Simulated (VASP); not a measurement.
# CoOs (P-6m2) in VASP: further runs, part 2 of 2

VASP 6.6.1. The steps go on from the part before.

### 5 Single point, PBEsol, collinear spin, ferromagnetic start

INCAR reads:

```
SYSTEM = CoOs
ALGO = Normal ; EDIFF = 1E-7
ENCUT = 520 ; GGA = PS
ISIF = 2 ; ISMEAR = -1
ISPIN = 2 ; LASPH = .True.
LCHARG = .False. ; LMAXMIX = 4
LORBIT = 11 ; LREAL = .False.
LWAVE = .False. ; MAGMOM = 0.7 0
NBANDS = 20 ; NELM = 150
NUPDOWN = 0.7 ; PREC = Accurate
SIGMA = 0.1
```

KPOINTS reads:

```
k-points
0
Gamma
  14 14 8
  0 0 0
```

POSCAR reads:

```
CoOs
1.0
    2.6712738749      0.0000000000      0.0000000000
   -1.3356369374      2.3133910361      0.0000000000
    0.0000000000      0.0000000000      4.1165570000
Co Os
1 1
Direct
    0.6666666667      0.3333333333      0.5000000000
    0.3333333333      0.6666666667      0.0000000000
```

Potentials or basis: VASP PAW PBE potentials, release 64 (Co, Os).

Launch:

```
> cat potpaw_PBE.64/Co/POTCAR potpaw_PBE.64/Os/POTCAR > POTCAR
> mpirun -np 1 vasp_std > vasp.out
```

OUTCAR:

```text
SYSTEM = CoOs
   EDIFF = 1E-7
   ENCUT = 520
   GGA = PS
   ISIF = 2
   ISMEAR = -1
   ISPIN = 2
   LASPH = .True.
   LORBIT = 11
   LREAL = .False.
   NELM = 150
   NUPDOWN = 0.7
   PREC = Accurate

 ion  position               nearest neighbor table
   1  0.667  0.333  0.500-   2 2.57   2 2.57   2 2.57   2 2.57   2 2.57   2 2.57
   2  0.333  0.667  0.000-   1 2.57   1 2.57   1 2.57   1 2.57   1 2.57   1 2.57

  LATTYP: Found a hexagonal cell.
 ALAT       =     2.6712738749
 C/A-ratio  =     1.5410464044

  Lattice vectors:

 A1 = (   2.6712738749,   0.0000000000,   0.0000000000)
 A2 = (  -1.3356369374,   2.3133910361,   0.0000000000)
 A3 = (   0.0000000000,   0.0000000000,   4.1165570000)

Analysis of symmetry for initial positions (statically):
=====================================================================
 Subroutine PRICEL returns:
 Original cell was already a primitive cell.

 Routine SETGRP: Setting up the symmetry group for a
 hexagonal supercell.

 Subroutine GETGRP returns: Found 12 space group operations
 (whereof 12 operations were pure point group operations)
 out of a pool of 24 trial point group operations.

The static configuration has the point symmetry D_3h.

Analysis of symmetry for dynamics (positions and initial velocities):
=====================================================================
 Subroutine PRICEL returns:
 Original cell was already a primitive cell.

 Routine SETGRP: Setting up the symmetry group for a
 hexagonal supercell.

 Subroutine GETGRP returns: Found 12 space group operations
 (whereof 12 operations were pure point group operations)
 out of a pool of 24 trial point group operations.

The dynamic configuration has the point symmetry D_3h.

Analysis of structural, dynamic, and magnetic symmetry:
=====================================================================
 Subroutine PRICEL returns:
 Original cell was already a primitive cell.

 Routine SETGRP: Setting up the symmetry group for a
 hexagonal supercell.

 Subroutine GETGRP returns: Found 12 space group operations
 (whereof 12 operations were pure point group operations)
 out of a pool of 24 trial point group operations.

The overall configuration has the point symmetry D_3h.

 Subroutine INISYM returns: Found 12 space group operations
 (whereof 12 operations are pure point group operations),
 and found     1 'primitive' translations

----------------------------------------------------------------------------------------

                                     Primitive cell

  volume of cell :      25.4391

  direct lattice vectors                    reciprocal lattice vectors
     2.671273875  0.000000000  0.000000000     0.374353229  0.216132937  0.000000000
    -1.335636937  2.313391036  0.000000000     0.000000000  0.432265875  0.000000000
     0.000000000  0.000000000  4.116557000     0.000000000  0.000000000  0.242921451

  length of vectors
     2.671273875  2.671273875  4.116557000     0.432265875  0.432265875  0.242921451

  position of ions in fractional coordinates (direct lattice)
     0.666666667  0.333333333  0.500000000
     0.333333333  0.666666667  0.000000000

  ion indices of the primitive-cell ions
   primitive index   ion index
                 1           1
[... 65 lines left out ...]
   ISTART =      0    job   : 0-new  1-cont  2-samecut
   ICHARG =      2    charge: 1-file 2-atom 10-const
   ISPIN  =      2    spin polarized calculation?
   LNONCOLLINEAR =      F non collinear calculations
   LSORBIT =      F    spin-orbit coupling
   LASPH  =      T    aspherical Exc in radial PAW
   ENCUT  =  520.0 eV  38.22 Ry    6.18 a.u.   4.97  4.97  7.65*2*pi/ulx,y,z
   NELM   =    150;   NELMIN=  2; NELMDL= -5     # of ELM steps
   EDIFF  = 0.1E-06   stopping-criterion for ELM
   LREAL  =      F    real-space projection
   EDIFFG = 0.1E-05   stopping-criterion for IOM
   NSW    =      0    number of steps for IOM
   IBRION =     -1    ionic relax: 0-MD 1-quasi-New 2-CG
   NFREE  =      0    steps in history (QN), initial steepest desc. (CG)
   ISIF   =      2    stress and relaxation
   ISYM   =      2    0-nonsym 1-usesym 2-fastsym
   POTIM  = 0.5000    time-step for ionic-motion
   TEBEG  =    0.0;   TEEND  =   0.0 temperature during run
   PSTRESS=    0.0 pullay stress
   NELECT =      17.0000    total number of electrons
   NUPDOWN=       0.7000    fix difference up-down
   EMIN   =  10.00;   EMAX   =-10.00  energy-range for DOS
   EFERMI =   0.00;   METHOD = LEGACY
   ISMEAR =    -1;   SIGMA  =   0.10  broadening in eV -4-tet -1-fermi 0-gaus
   EFERMI_NEDOS =   21; number of points for ismear=-14 and -15
   IALGO  =     38    algorithm
   IMIX   =      4    mixing-type and parameters
     AMIX     =   0.40;   BMIX     =  1.00
     AMIX_MAG =   1.60;   BMIX_MAG =  1.00
  volume/ion in A,a.u.               =      12.72        85.84
  Fermi-wavevector in a.u.,A,eV,Ry     =   1.431278  2.704723 27.872299  2.048556
  Thomas-Fermi vector in A             =   2.551032
   LORBIT       =     11    0 simple, 1 ext, 2 COOP (PROOUT), +10 PAW based schemes
   GGA     = PS    functional components
   LHFCALC =     F    Hartree Fock is set to
   AEXX    =    0.0000 exact exchange contribution
   IVDW    =     0    specifies the selected vdW correction
   LEPSILON=     F    determine dielectric tensor
   LRPA    =     F    only Hartree local field effects (RPA)
 spin polarized calculation
  energy-cutoff  :      520.00
  volume of cell :       25.44
 maximum number of plane-waves:       703
 NGX is ok and might be reduce to    20
   NGX =  9   NGY =  9   NGZ = 15

 number of electron      17.0000002 magnetization       0.7000001

 Free energy of the ion-electron system (eV)
  ---------------------------------------------------
  ext. energy  EPLUGINS =         0.00000000
  ---------------------------------------------------
  free energy    TOTEN  =       -19.70947715 eV

  energy without entropy =      -19.63068084  energy(sigma->0) =      -19.67007899

 E-fermi :   9.2695     XC(G=0): -13.7550

 val. band max:        9.2608657861   @ k =   0.4286   0.0714   0.3750
 cond. band min:       9.2496685171   @ k =   0.1429   0.1429   0.0000
 fundamental gap:     -0.0111972690
 Fermi energy:         9.2471372959

 spin component 1

 k-point     1 :       0.0000    0.0000    0.0000
  band No.  band energies     occupation
      1      -0.7558      1.00000
      2       2.8740      1.00000
      3       6.6061      1.00000
      4       6.6061      1.00000
      5       7.0677      1.00000
      6       7.4173      1.00000
[... 541 lines left out ...]
     19      25.9909      0.00000
     20      38.2451      0.00000

 [... further k-points ...]

 spin component 2

 k-point     1 :       0.0000    0.0000    0.0000
  band No.  band energies     occupation
      1      -0.7491      1.00000
      2       2.9678      1.00000
      3       6.6672      1.00000
      4       6.6672      1.00000
      5       7.7543      1.00000
      6       8.0266      1.00000
[... 541 lines left out ...]
     19      26.0634      0.00000
     20      38.2770      0.00000

 [... further k-points ...]

------------------------ aborting loop because EDIFF is reached ----------------------------------------

  FORCE on cell =-STRESS in cart. coord.  units (eV):
  Direction    XX          YY          ZZ          XY          YZ          ZX
  --------------------------------------------------------------------------------------
  -------------------------------------------------------------------------------------
  Total       -2.0892217     -2.0892217     -2.1130775     -0.0000000      0.0000000      0.0000000
  in kB     -131.5810990   -131.5810990   -133.0835620     -0.0000000      0.0000000      0.0000000
  external PRESSURE =    -132.0819200 kB  Pullay stress =       0.0000000 kB

 VOLUME and BASIS-vectors are now :
 -----------------------------------------------------------------------------
  energy-cutoff  :      520.00
  volume of cell :       25.44
      direct lattice vectors                 reciprocal lattice vectors
     2.671273875  0.000000000  0.000000000     0.374353229  0.216132937  0.000000000
    -1.335636937  2.313391036  0.000000000     0.000000000  0.432265875  0.000000000
     0.000000000  0.000000000  4.116557000     0.000000000  0.000000000  0.242921451

 POSITION                                       TOTAL-FORCE (eV/Angst)
 -----------------------------------------------------------------------------------
      1.33564      0.77113      2.05828        -0.000000      0.000000      0.000000
     -0.00000      1.54226      0.00000         0.000000     -0.000000      0.000000
 -----------------------------------------------------------------------------------
    total drift:                               -0.000000      0.000000      0.000000

  FREE ENERGIE OF THE ION-ELECTRON SYSTEM (eV)
  ---------------------------------------------------
  free  energy   TOTEN  =       -19.7094771464 eV

  energy  without entropy=      -19.6306808407  energy(sigma->0) =      -19.67007899

 total charge

# of ion       s       p       d       tot
------------------------------------------
    1        0.452   0.530   7.289   8.271
    2        0.689   0.744   5.987   7.420
--------------------------------------------------
tot          1.140   1.275  13.276  15.691

 magnetization (x)

# of ion       s       p       d       tot
------------------------------------------
    1       -0.001  -0.006   0.748   0.741
    2       -0.003  -0.015  -0.015  -0.033
--------------------------------------------------
tot         -0.004  -0.021   0.733   0.708
```

OSZICAR:

```text
N       E                     dE             d eps       ncg     rms          rms(c)
DAV:   1     0.926542061159E+02    0.92654E+02   -0.71425E+03  9760   0.960E+02
DAV:   2    -0.167417864745E+02   -0.10940E+03   -0.95179E+02  9704   0.238E+02
DAV:   3    -0.220328877919E+02   -0.52911E+01   -0.50677E+01 11104   0.562E+01
DAV:   4    -0.220896650414E+02   -0.56777E-01   -0.56719E-01 10944   0.532E+00
DAV:   5    -0.220909314667E+02   -0.12664E-02   -0.12664E-02 10972   0.830E-01    0.207E+01
DAV:   6    -0.286252991414E+02   -0.65344E+01   -0.19048E+01 10960   0.951E+01    0.284E+01
DAV:   7    -0.198169018748E+02    0.88084E+01   -0.61537E+00 12520   0.686E+01    0.451E+00
DAV:   8    -0.197834841983E+02    0.33418E-01   -0.48750E-01 13008   0.651E+00    0.291E+00
DAV:   9    -0.197148757740E+02    0.68608E-01   -0.85709E-02 13740   0.522E+00    0.100E+00
DAV:  10    -0.197099942231E+02    0.48816E-02   -0.54041E-03 11112   0.788E-01    0.350E-01
DAV:  11    -0.197095209081E+02    0.47332E-03   -0.59551E-04 13168   0.296E-01    0.189E-01
DAV:  12    -0.197095241409E+02   -0.32328E-05   -0.13053E-04 14808   0.127E-01    0.107E-01
DAV:  13    -0.197094817594E+02    0.42382E-04   -0.51835E-05 13080   0.120E-01    0.223E-02
DAV:  14    -0.197094788947E+02    0.28647E-05   -0.40354E-06 14388   0.238E-02    0.735E-03
DAV:  15    -0.197094774475E+02    0.14472E-05   -0.50297E-07 12152   0.576E-03    0.227E-03
DAV:  16    -0.197094772763E+02    0.17122E-06   -0.35414E-08  5476   0.194E-03    0.755E-04
DAV:  17    -0.197094771614E+02    0.11489E-06   -0.98492E-09  5216   0.911E-04    0.391E-04
DAV:  18    -0.197094771464E+02    0.14928E-07   -0.31366E-09  5108   0.621E-04
   1 F= -.19709477E+02 E0= -.19670079E+02  d E =-.787963E-01  mag=     0.7000
```

stdout:

```text
POSCAR found type information on POSCAR CoOs
 POSCAR found :  2 types and       2 ions
 scaLAPACK will be used
 -----------------------------------------------------------------------------
|                                                                             |
|                                                                             |
|     You enforced a specific xc type in the INCAR file but a different       |
|     I HOPE YOU KNOW WHAT YOU ARE DOING!                                     |
|                                                                             |
 -----------------------------------------------------------------------------

 LDA part: xc-table for (Slater+PW92), standard interpolation
 POSCAR, INCAR and KPOINTS ok, starting setup
 FFT: planning ... GRIDC
 FFT: planning ... GRID_SOFT
 FFT: planning ... GRID
 WAVECAR not read
 entering main loop
```

Run time: 82 s. Hardware: 1 thread of Intel Xeon 6975P-C (Granite Rapids), shared host; peak memory 0.21 GiB.

What came out:

```yaml
Free_energy: -19.7095 eV
Pressure: -13.2 GPa
Net_moment: 0.70 μB per cell
Site_moments: Co +0.74; Os -0.03 μB
Valence_electrons_inside_the_program's_atomic_spheres: Co 8.27; Os 7.42
```

Caveat: the cell stands under tension; the PAW data sets were made with another functional, which shifts forces and pressure a little; spin-orbit coupling is left out, which moves the levels of the heavy elements; the total moment is fixed, so each spin has its own Fermi level.
